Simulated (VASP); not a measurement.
# SiC2N4 (Pn-3m) in VASP: a series of runs, part 2 of 2

VASP 6.6.1.

## (3) Single point, PBEsol

This run uses another cell than the first one, of 21.19 Å³/atom.

The input, INCAR:

```
SYSTEM = SiC2N4
ALGO = Normal ; EDIFF = 1E-6
ENCUT = 1330 ; GGA = PS
GGA_COMPAT = .False. ; ISIF = 2
ISMEAR = 0 ; LASPH = .True.
LCHARG = .False. ; LREAL = .False.
LWAVE = .False. ; NBANDS = 45
NELM = 120 ; PREC = Accurate
SIGMA = 0.02
```

The input, KPOINTS:

```
k-points
0
Gamma
  4 4 4
  0 0 0
```

The input, POSCAR:

```
SiC2N4
1.0
    6.6690364387      0.0000000000      0.0000000000
    0.0000000000      6.6690364387      0.0000000000
    0.0000000000      0.0000000000      6.6690364387
Si C N
2 4 8
Direct
    0.5000000000      0.5000000000      0.5000000000
    0.0000000000      0.0000000000      0.0000000000
    0.7500000000      0.2500000000      0.2500000000
    0.2500000000      0.2500000000      0.7500000000
    0.7500000000      0.7500000000      0.7500000000
    0.2500000000      0.7500000000      0.2500000000
    0.1455236464      0.8544763536      0.1455236464
    0.6455236464      0.6455236464      0.6455236464
    0.8544763536      0.8544763536      0.8544763536
    0.3544763536      0.6455236464      0.3544763536
    0.3544763536      0.3544763536      0.6455236464
    0.6455236464      0.3544763536      0.3544763536
    0.1455236464      0.1455236464      0.8544763536
    0.8544763536      0.1455236464      0.1455236464
```

Potentials or basis: VASP PAW PBE potentials, release 64 (Si, C_h, N_h).

Command:

```console
> cat potpaw_PBE.64/Si/POTCAR potpaw_PBE.64/C_h/POTCAR potpaw_PBE.64/N_h/POTCAR > POTCAR
> mpirun -np 1 vasp_std > vasp.out
```

OUTCAR:

```text
SYSTEM = SiC2N4
   EDIFF = 1E-6
   ENCUT = 1330
   GGA = PS
   ISIF = 2
   ISMEAR = 0
   LASPH = .True.
   LREAL = .False.
   NELM = 120
   PREC = Accurate

 ion  position               nearest neighbor table
   1  0.500  0.500  0.500-   8 1.68  10 1.68  11 1.68  12 1.68
   2  0.000  0.000  0.000-   7 1.68   9 1.68  13 1.68  14 1.68
   3  0.750  0.250  0.250-  12 1.21  14 1.21
   4  0.250  0.250  0.750-  11 1.21  13 1.21
   5  0.750  0.750  0.750-   8 1.21   9 1.21
   6  0.250  0.750  0.250-   7 1.21  10 1.21
   7  0.146  0.854  0.146-   6 1.21   2 1.68
   8  0.646  0.646  0.646-   5 1.21   1 1.68
   9  0.854  0.854  0.854-   5 1.21   2 1.68
  10  0.354  0.646  0.354-   6 1.21   1 1.68
  11  0.354  0.354  0.646-   4 1.21   1 1.68
  12  0.646  0.354  0.354-   3 1.21   1 1.68
  13  0.146  0.146  0.854-   4 1.21   2 1.68
  14  0.854  0.146  0.146-   3 1.21   2 1.68

  LATTYP: Found a simple cubic cell.
 ALAT       =     6.6690364387

[... 667 lines left out ...]
     44       6.0316      0.00000
 [bands above 44 left out]

------------------------ aborting loop because EDIFF is reached ----------------------------------------

  FORCE on cell =-STRESS in cart. coord.  units (eV):
  Direction    XX          YY          ZZ          XY          YZ          ZX
  --------------------------------------------------------------------------------------
  -------------------------------------------------------------------------------------
  Total       -0.0521926     -0.0521926     -0.0521926     -0.0000000      0.0000000      0.0000000
  in kB       -0.2819227     -0.2819227     -0.2819227     -0.0000000      0.0000000      0.0000000
  external PRESSURE =      -0.2819227 kB  Pullay stress =       0.0000000 kB

 VOLUME and BASIS-vectors are now :
 -----------------------------------------------------------------------------
  energy-cutoff  :     1330.00
  volume of cell :      296.61
      direct lattice vectors                 reciprocal lattice vectors
     6.669036439  0.000000000  0.000000000     0.149946699  0.000000000  0.000000000
     0.000000000  6.669036439  0.000000000     0.000000000  0.149946699  0.000000000
     0.000000000  0.000000000  6.669036439     0.000000000  0.000000000  0.149946699

 POSITION                                       TOTAL-FORCE (eV/Angst)
 -----------------------------------------------------------------------------------
      3.33452      3.33452      3.33452         0.000000     -0.000000     -0.000000
      0.00000      0.00000      0.00000         0.000000     -0.000000      0.000000
      5.00178      1.66726      1.66726         0.000000     -0.000000     -0.000000
      1.66726      1.66726      5.00178         0.000000     -0.000000     -0.000000
      5.00178      5.00178      5.00178         0.000000     -0.000000     -0.000000
      1.66726      5.00178      1.66726         0.000000     -0.000000      0.000000
      0.97050      5.69853      0.97050        -0.005923      0.005923     -0.005923
      4.30502      4.30502      4.30502        -0.005923     -0.005923     -0.005923
      5.69853      5.69853      5.69853         0.005923      0.005923      0.005923
      2.36402      4.30502      2.36402         0.005923     -0.005923      0.005923
      2.36402      2.36402      4.30502         0.005923      0.005923     -0.005923
      4.30502      2.36402      2.36402        -0.005923      0.005923      0.005923
      0.97050      0.97050      5.69853        -0.005923     -0.005923      0.005923
      5.69853      0.97050      0.97050         0.005923     -0.005923     -0.005923
 -----------------------------------------------------------------------------------
    total drift:                                0.000000      0.000000     -0.000000

  FREE ENERGIE OF THE ION-ELECTRON SYSTEM (eV)
  ---------------------------------------------------
  free  energy   TOTEN  =      -121.9788631576 eV

  energy  without entropy=     -121.9788631576  energy(sigma->0) =     -121.97886316
```

OSZICAR:

```text
N       E                     dE             d eps       ncg     rms          rms(c)
DAV:   1     0.682213353168E+03    0.68221E+03   -0.45555E+04   900   0.250E+03
DAV:   2     0.855728761015E+01   -0.67366E+03   -0.63448E+03  1280   0.355E+02
DAV:   3    -0.128720018033E+03   -0.13728E+03   -0.13585E+03  1104   0.159E+02
DAV:   4    -0.135484243734E+03   -0.67642E+01   -0.66967E+01  1160   0.392E+01
DAV:   5    -0.135746303283E+03   -0.26206E+00   -0.26161E+00  1216   0.727E+00    0.239E+01
DAV:   6    -0.123131949157E+03    0.12614E+02   -0.35142E+01  1073   0.240E+01    0.986E+00
DAV:   7    -0.122147793519E+03    0.98416E+00   -0.32716E+00  1177   0.779E+00    0.418E+00
DAV:   8    -0.121966434453E+03    0.18136E+00   -0.73083E-01  1089   0.369E+00    0.128E+00
DAV:   9    -0.121969224213E+03   -0.27898E-02   -0.50654E-02  1128   0.111E+00    0.466E-01
DAV:  10    -0.121976793105E+03   -0.75689E-02   -0.77752E-03   956   0.531E-01    0.117E-01
DAV:  11    -0.121978369479E+03   -0.15764E-02   -0.97388E-04  1030   0.189E-01    0.610E-02
DAV:  12    -0.121978844060E+03   -0.47458E-03   -0.45804E-04   955   0.159E-01    0.242E-02
DAV:  13    -0.121978861049E+03   -0.16989E-04   -0.66110E-05  1112   0.457E-02    0.764E-03
DAV:  14    -0.121978862730E+03   -0.16812E-05   -0.66868E-06  1096   0.150E-02    0.246E-03
DAV:  15    -0.121978863158E+03   -0.42773E-06   -0.37227E-07   720   0.490E-03
   1 F= -.12197886E+03 E0= -.12197886E+03  d E =-.133266E-27
```

It took 12 min on 1 thread of Intel Xeon Platinum 8259CL at 2.50GHz (Skylake/Cascade Lake), shared host; peak memory 1.2 GiB.

What came out:

- Free energy: -121.9789 eV
- Pressure: 0.0 GPa
- Largest force: 0.010 eV/Å
- Band gap on the k mesh: 4.23 eV (least direct gap 4.24 eV)

Forces on the atoms (eV/Å):
```
Si   0.000  0.000  0.000
Si   0.000  0.000  0.000
C    0.000  0.000  0.000
C    0.000  0.000  0.000
C    0.000  0.000  0.000
C    0.000  0.000  0.000
N   -0.006  0.006 -0.006
N   -0.006 -0.006 -0.006
N    0.006  0.006  0.006
N    0.006 -0.006  0.006
N    0.006  0.006 -0.006
N   -0.006  0.006  0.006
N   -0.006 -0.006  0.006
N    0.006 -0.006 -0.006
```

Caveat: the PAW data sets were made with another functional, which shifts forces and pressure a little.

## (4) Single point, PBEsol (20.55 Å³/atom)

This run uses another cell than the first one, of 20.55 Å³/atom.

The input, INCAR:

```
SYSTEM = SiC2N4
PREC = Accurate ; ENCUT = 1330
EDIFF = 1E-6 ; ISMEAR = 0
SIGMA = 0.02 ; LREAL = .False.
LASPH = .True. ; NELM = 120
ALGO = Normal ; ISIF = 2
LWAVE = .False. ; LCHARG = .False.
GGA = PS ; NBANDS = 45
GGA_COMPAT = .False.
```

The input, KPOINTS:

```
regular mesh
0
Gamma
  4 4 4
  0 0 0
```

The input, POSCAR:

```
SiC2N4
1.0
    6.6016678283      0.0000000000      0.0000000000
    0.0000000000      6.6016678283      0.0000000000
    0.0000000000      0.0000000000      6.6016678283
Si C N
2 4 8
Direct
    0.5000000000      0.5000000000      0.5000000000
    0.0000000000      0.0000000000      0.0000000000
    0.7500000000      0.2500000000      0.2500000000
    0.2500000000      0.2500000000      0.7500000000
    0.7500000000      0.7500000000      0.7500000000
    0.2500000000      0.7500000000      0.2500000000
    0.1451477386      0.8548522614      0.1451477386
    0.6451477386      0.6451477386      0.6451477386
    0.8548522614      0.8548522614      0.8548522614
    0.3548522614      0.6451477386      0.3548522614
    0.3548522614      0.3548522614      0.6451477386
    0.6451477386      0.3548522614      0.3548522614
    0.1451477386      0.1451477386      0.8548522614
    0.8548522614      0.1451477386      0.1451477386
```

Command:

```console
> cat potpaw_PBE.64/Si/POTCAR potpaw_PBE.64/C_h/POTCAR potpaw_PBE.64/N_h/POTCAR > POTCAR
> mpirun -np 1 vasp_std > vasp.out
```

It took 7.7 min on 1 thread of Intel Xeon Platinum 8488C (Sapphire Rapids), shared host; peak memory 1.2 GiB.

Results (log left out):

| Property | Result |
| --- | --- |
| Free energy | -121.8813 eV |
| Pressure | 3.4 GPa |
| Largest force | 0.010 eV/Å |
| Band gap on the k mesh | 4.29 eV (least direct gap 4.30 eV) |

Forces on the atoms (eV/Å):
```
Si   0.000  0.000  0.000
Si   0.000  0.000  0.000
C    0.000  0.000  0.000
C    0.000  0.000  0.000
C    0.000  0.000  0.000
C    0.000  0.000  0.000
N   -0.006  0.006 -0.006
N   -0.006 -0.006 -0.006
N    0.006  0.006  0.006
N    0.006 -0.006  0.006
N    0.006  0.006 -0.006
N   -0.006  0.006  0.006
N   -0.006 -0.006  0.006
N    0.006 -0.006 -0.006
```

Levels at points of the mesh, in eV from the valence-band top:
```csv
k point,band 29,band 30,band 31,band 32,band 33,band 34,band 35,band 36
"(0.00, 0.00, 0.00)",-1.61,0.00,0.00,0.00,4.44,4.44,4.44,4.57
"(0.50, 0.00, 0.00)",-0.82,-0.82,-0.51,-0.51,4.78,4.78,5.07,5.07
"(0.50, 0.50, 0.00)",-0.85,-0.85,-0.52,-0.52,4.83,4.83,4.96,4.96
"(0.50, 0.50, 0.50)",-1.62,-0.02,-0.02,-0.02,4.33,4.33,4.33,5.46
```

Caveat: the cell stands under pressure; the PAW data sets were made with another functional, which shifts forces and pressure a little. A k mesh can miss the band edges.

## (5) Overview

```csv
cell,gap on the mesh (eV),pressure (GPa),largest force (eV/Å)
"a = 6.533 Å, 14 atoms, atomic positions A",4.35,7.4,0.01
"a = 6.669 Å, 14 atoms, atomic positions B",4.23,0.0,0.01
"a = 6.602 Å, 14 atoms, atomic positions C",4.29,3.4,0.01
```

Alike in all rows: task single point; level PBEsol; potentials or basis VASP PAW PBE potentials, release 64 (Si, C_h, N_h); no spin polarisation; k mesh 4 × 4 × 4; cutoff (eV) 1330; smearing gaussian 0.02 eV.

Caveats: the PAW data sets were made with another functional, which shifts forces and pressure a little; the cell stands under pressure (at least some runs).

Total energies depend on the potentials used, so only differences within one code and one set of settings carry meaning.
